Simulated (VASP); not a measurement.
# NaF (Villiaumite) (Fm-3m) in VASP: single point with LDA

Aim: the single point of NaF (Villiaumite) with LDA.

All numbers are computed with VASP 6.6.1; they aren't measurements. Logs are shortened: lines on timing, memory, paths and dates and some standing lists are left out, and cuts for length are marked.

### 1 The crystal as given

The structure is cubic, space group Fm-3m (No. 225). Conventional cell: a = 4.634 Å, b = 4.634 Å, c = 4.634 Å, α = 90.00°, β = 90.00°, γ = 90.00°. Na (site symmetry m-3m) has 6 F at 2.32 Å as nearest neighbours. Around F (site symmetry m-3m) lie 6 Na at 2.32 Å.

### 2 Single point, LDA

File INCAR:

```
ALGO = Normal
EDIFF = 1E-6
ENCUT = 520
ISIF = 2
ISMEAR = 0
LASPH = T
LCHARG = F
LREAL = F
LUSENCCL = F
LWAVE = F
NBANDS = 14
NELM = 100
PREC = Accurate
SIGMA = 0.01
```

File KPOINTS:

```
k-points
0
Gamma
  6 6 6
```

File POSCAR:

```
NaF
1.0
    0.0000000000      2.3170000000      2.3170000000
    2.3170000000      0.0000000000      2.3170000000
    2.3170000000      2.3170000000      0.0000000000
Na F
1 1
Direct
    0.0000000000      0.0000000000      0.0000000000
    0.5000000000      0.5000000000      0.5000000000
```

Potentials or basis: VASP PAW LDA potentials, release 64 (Na_pv, F).

Launch:

```
$ cat potpaw_LDA.64/Na_pv/POTCAR potpaw_LDA.64/F/POTCAR > POTCAR
$ mpirun -np 1 vasp_std > vasp.out
```

OUTCAR:

```text
EDIFF = 1E-6
   ENCUT = 520
   ISIF = 2
   ISMEAR = 0
   LASPH = T
   LREAL = F
   NELM = 100
   PREC = Accurate

 ion  position               nearest neighbor table
   1  0.000  0.000  0.000-   2 2.32   2 2.32   2 2.32   2 2.32   2 2.32   2 2.32
   2  0.500  0.500  0.500-   1 2.32   1 2.32   1 2.32   1 2.32   1 2.32   1 2.32

  LATTYP: Found a face centered cubic cell.
 ALAT       =     4.6340000000

  Lattice vectors:

 A1 = (   0.0000000000,   2.3170000000,   2.3170000000)
 A2 = (   2.3170000000,   0.0000000000,   2.3170000000)
 A3 = (   2.3170000000,   2.3170000000,   0.0000000000)

Analysis of symmetry for initial positions (statically):
=====================================================================
 Subroutine PRICEL returns:
 Original cell was already a primitive cell.

 Routine SETGRP: Setting up the symmetry group for a
 face centered cubic supercell.

 Subroutine GETGRP returns: Found 48 space group operations
 (whereof 48 operations were pure point group operations)
 out of a pool of 48 trial point group operations.

The static configuration has the point symmetry O_h .

Analysis of symmetry for dynamics (positions and initial velocities):
=====================================================================
 Subroutine PRICEL returns:
 Original cell was already a primitive cell.

 Routine SETGRP: Setting up the symmetry group for a
 face centered cubic supercell.

 Subroutine GETGRP returns: Found 48 space group operations
 (whereof 48 operations were pure point group operations)
 out of a pool of 48 trial point group operations.

The dynamic configuration has the point symmetry O_h .

 Subroutine INISYM returns: Found 48 space group operations
 (whereof 48 operations are pure point group operations),
 and found     1 'primitive' translations

----------------------------------------------------------------------------------------

                                     Primitive cell

  volume of cell :      24.8776

  direct lattice vectors                    reciprocal lattice vectors
     0.000000000  2.317000000  2.317000000    -0.215796288  0.215796288  0.215796288
     2.317000000  0.000000000  2.317000000     0.215796288 -0.215796288  0.215796288
     2.317000000  2.317000000  0.000000000     0.215796288  0.215796288 -0.215796288

  length of vectors
     3.276732824  3.276732824  3.276732824     0.373770135  0.373770135  0.373770135

  position of ions in fractional coordinates (direct lattice)
     0.000000000  0.000000000  0.000000000
     0.500000000  0.500000000  0.500000000

  ion indices of the primitive-cell ions
   primitive index   ion index
                 1           1
                 2           2

----------------------------------------------------------------------------------------

 KPOINTS: k-points

Automatic generation of k-mesh.
 Grid dimensions read from file:
 generate k-points for:    6    6    6

 Generating k-lattice:

  Cartesian coordinates                     Fractional coordinates (reciprocal lattice)
    -0.035966048  0.035966048  0.035966048     0.166666667  0.000000000  0.000000000
     0.035966048 -0.035966048  0.035966048     0.000000000  0.166666667  0.000000000
     0.035966048  0.035966048 -0.035966048     0.000000000  0.000000000  0.166666667

  Length of vectors
     0.062295023  0.062295023  0.062295023

  Shift w.r.t. Gamma in fractional coordinates (k-lattice)
     0.000000000  0.000000000  0.000000000

 Subroutine IBZKPT returns following result:
 ===========================================

 Found     16 irreducible k-points:

 Following reciprocal coordinates:
            Coordinates               Weight
  0.000000  0.000000  0.000000      1.000000
  0.166667  0.000000  0.000000      8.000000
  0.333333  0.000000  0.000000      8.000000
  0.500000  0.000000  0.000000      4.000000
  0.166667  0.166667  0.000000      6.000000
  0.333333  0.166667  0.000000     24.000000
[... 8 lines left out ...]
 -0.333333  0.333333  0.166667     24.000000
 -0.333333  0.500000  0.166667     12.000000
   k-points           NKPTS =     16   k-points in BZ     NKDIM =     16   number of bands    NBANDS=     14
   number of dos      NEDOS =    301   number of ions     NIONS =      2
   total plane-waves  NPLWV =  13824
   dimension x,y,z NGX =    24 NGY =   24 NGZ =   24
   dimension x,y,z NGXF=    48 NGYF=   48 NGZF=   48
   ions per type =               1   1
   NGX,Y,Z   is equivalent  to a cutoff of  12.18, 12.18, 12.18 a.u.
   NGXF,Y,Z  is equivalent  to a cutoff of  24.35, 24.35, 24.35 a.u.
 SYSTEM =  unknown system
   PREC   = accura    normal or accurate (medium, high low for compatibility)
   ISTART =      0    job   : 0-new  1-cont  2-samecut
   ICHARG =      2    charge: 1-file 2-atom 10-const
   ISPIN  =      1    spin polarized calculation?
   LNONCOLLINEAR =      F non collinear calculations
   LSORBIT =      F    spin-orbit coupling
   LASPH  =      T    aspherical Exc in radial PAW
   ENCUT  =  520.0 eV  38.22 Ry    6.18 a.u.   6.09  6.09  6.09*2*pi/ulx,y,z
   NELM   =    100;   NELMIN=  2; NELMDL= -5     # of ELM steps
   EDIFF  = 0.1E-05   stopping-criterion for ELM
   LREAL  =      F    real-space projection
   EDIFFG = 0.1E-04   stopping-criterion for IOM
   NSW    =      0    number of steps for IOM
   IBRION =     -1    ionic relax: 0-MD 1-quasi-New 2-CG
   NFREE  =      0    steps in history (QN), initial steepest desc. (CG)
   ISIF   =      2    stress and relaxation
   ISYM   =      2    0-nonsym 1-usesym 2-fastsym
   POTIM  = 0.5000    time-step for ionic-motion
   TEBEG  =    0.0;   TEEND  =   0.0 temperature during run
   PSTRESS=    0.0 pullay stress
   NELECT =      14.0000    total number of electrons
   NUPDOWN=      -1.0000    fix difference up-down
   EMIN   =  10.00;   EMAX   =-10.00  energy-range for DOS
   EFERMI =   0.00;   METHOD = LEGACY
   ISMEAR =     0;   SIGMA  =   0.01  broadening in eV -4-tet -1-fermi 0-gaus
   EFERMI_NEDOS =   21; number of points for ismear=-14 and -15
   IALGO  =     38    algorithm
   IMIX   =      4    mixing-type and parameters
     AMIX     =   0.40;   BMIX     =  1.00
     AMIX_MAG =   1.60;   BMIX_MAG =  1.00
  volume/ion in A,a.u.               =      12.44        83.94
  Fermi-wavevector in a.u.,A,eV,Ry     =   1.351600  2.554153 24.855425  1.826822
  Thomas-Fermi vector in A             =   2.479008
   LORBIT       =      0    0 simple, 1 ext, 2 COOP (PROOUT), +10 PAW based schemes
   GGA     = CA    functional components
   LHFCALC =     F    Hartree Fock is set to
   AEXX    =    0.0000 exact exchange contribution
   IVDW    =     0    specifies the selected vdW correction
   LEPSILON=     F    determine dielectric tensor
   LRPA    =     F    only Hartree local field effects (RPA)
 non-spin polarized calculation
 Gauss-broadening in eV      SIGMA  =   0.01
  energy-cutoff  :      520.00
  volume of cell :       24.88
 maximum number of plane-waves:       692
   NGX = 13   NGY = 13   NGZ = 13

 number of electron      13.9999979 magnetization

 Free energy of the ion-electron system (eV)
  ---------------------------------------------------
  ext. energy  EPLUGINS =         0.00000000
  ---------------------------------------------------
  free energy    TOTEN  =        -9.30524683 eV

  energy without entropy =       -9.30524683  energy(sigma->0) =       -9.30524683

 E-fermi :  -2.4393     XC(G=0):  -9.9440

 val. band max:       -2.5116750066   @ k =   0.0000   0.0000   0.0000
 cond. band min:       3.4435270123   @ k =   0.0000   0.0000   0.0000
 fundamental gap:      5.9552020190
 Fermi energy:        -2.4392733448

 k-point     1 :       0.0000    0.0000    0.0000
  band No.  band energies     occupation
      1     -21.2725      2.00000
      2     -21.2725      2.00000
      3     -21.2725      2.00000
      4     -21.2717      2.00000
      5      -2.5117      2.00000
      6      -2.5117      2.00000
      7      -2.5117      2.00000
      8       3.4435      0.00000
      9      16.0224      0.00000
     10      16.0224      0.00000
     11      16.0224      0.00000
     12      18.8331      0.00000
     13      21.0620      0.00000
     14      21.0620      0.00000

 k-point     2 :       0.1667    0.0000    0.0000
  band No.  band energies     occupation
      1     -21.6811      2.00000
      2     -21.2758      2.00000
      3     -21.2758      2.00000
      4     -20.8253      2.00000
      5      -3.0252      2.00000
      6      -2.5794      2.00000
      7      -2.5794      2.00000
      8       4.3824      0.00000
      9      13.5387      0.00000
     10      16.4246      0.00000
     11      16.4246      0.00000
     12      20.2062      0.00000
     13      20.2062      0.00000
     14      21.2645      0.00000

 k-point     3 :       0.3333    0.0000    0.0000
  band No.  band energies     occupation
      1     -21.9591      2.00000
      2     -21.2823      2.00000
      3     -21.2823      2.00000
      4     -20.4693      2.00000
      5      -3.8333      2.00000
      6      -2.7119      2.00000
      7      -2.7119      2.00000
      8       6.3552      0.00000
      9      11.0514      0.00000
     10      17.0451      0.00000
     11      17.0451      0.00000
     12      19.7202      0.00000
     13      19.7202      0.00000
     14      21.0951      0.00000
[... 188 lines left out ...]
 k-point    15 :      -0.3333    0.3333    0.1667
  band No.  band energies     occupation
      1     -21.7908      2.00000
      2     -21.3533      2.00000
      3     -21.3269      2.00000
      4     -20.5496      2.00000
      5      -3.6959      2.00000
      6      -3.2721      2.00000
      7      -2.9413      2.00000
      8       9.4845      0.00000
      9       9.9942      0.00000
     10      13.2408      0.00000
     11      15.1017      0.00000
     12      19.7063      0.00000
     13      20.3810      0.00000
     14      25.0122      0.00000

 k-point    16 :      -0.3333    0.5000    0.1667
  band No.  band energies     occupation
      1     -21.5961      2.00000
      2     -21.3992      2.00000
      3     -21.3524      2.00000
      4     -20.7030      2.00000
      5      -3.6393      2.00000
      6      -3.1873      2.00000
      7      -3.0648      2.00000
      8      10.2591      0.00000
      9      10.3059      0.00000
     10      11.7029      0.00000
     11      14.8201      0.00000
     12      18.5036      0.00000
     13      23.1010      0.00000
     14      23.1542      0.00000

------------------------ aborting loop because EDIFF is reached ----------------------------------------

  FORCE on cell =-STRESS in cart. coord.  units (eV):
  Direction    XX          YY          ZZ          XY          YZ          ZX
  --------------------------------------------------------------------------------------
  -------------------------------------------------------------------------------------
  Total       -0.6858555     -0.6858555     -0.6858555      0.0000000      0.0000000      0.0000000
  in kB      -44.1707824    -44.1707824    -44.1707824      0.0000000      0.0000000      0.0000000
  external PRESSURE =     -44.1707824 kB  Pullay stress =       0.0000000 kB

 VOLUME and BASIS-vectors are now :
 -----------------------------------------------------------------------------
  energy-cutoff  :      520.00
  volume of cell :       24.88
      direct lattice vectors                 reciprocal lattice vectors
     0.000000000  2.317000000  2.317000000    -0.215796288  0.215796288  0.215796288
     2.317000000  0.000000000  2.317000000     0.215796288 -0.215796288  0.215796288
     2.317000000  2.317000000  0.000000000     0.215796288  0.215796288 -0.215796288

 POSITION                                       TOTAL-FORCE (eV/Angst)
 -----------------------------------------------------------------------------------
      0.00000      0.00000      0.00000         0.000000     -0.000000      0.000000
      2.31700      2.31700      2.31700         0.000000      0.000000     -0.000000
 -----------------------------------------------------------------------------------
    total drift:                                0.000000     -0.000000      0.000000

  FREE ENERGIE OF THE ION-ELECTRON SYSTEM (eV)
  ---------------------------------------------------
  free  energy   TOTEN  =        -9.3052468320 eV

  energy  without entropy=       -9.3052468320  energy(sigma->0) =       -9.30524683
```

Run time: 18 s. Hardware: 1 × NVIDIA H100 80GB with 1 thread of Intel Xeon Platinum 8481C at 2.70GHz (Sapphire Rapids), shared host; peak memory 1.1 GiB.

Results:

```
Free energy            : -9.3052 eV
Pressure               : -4.4 GPa
Band gap on the k mesh : 5.96 eV, direct
```

Levels at points of the mesh, in eV from the valence-band top:
```
           k point  band 3  band 4  band 5  band 6  band 7  band 8  band 9  band 10  band 11  band 12
(0.00, 0.00, 0.00)  -18.76  -18.76    0.00    0.00    0.00    5.96   18.53    18.53    18.53    21.34
(0.50, 0.00, 0.00)  -18.77  -17.82   -1.66   -0.27   -0.27   10.38   12.10    19.66    19.66    22.46
(0.50, 0.50, 0.00)  -18.82  -18.49   -1.33   -0.42   -0.42   12.75   12.84    13.24    19.32    19.32
```

Expect the measured gap to be larger: semilocal functionals such as LDA lack the derivative discontinuity.
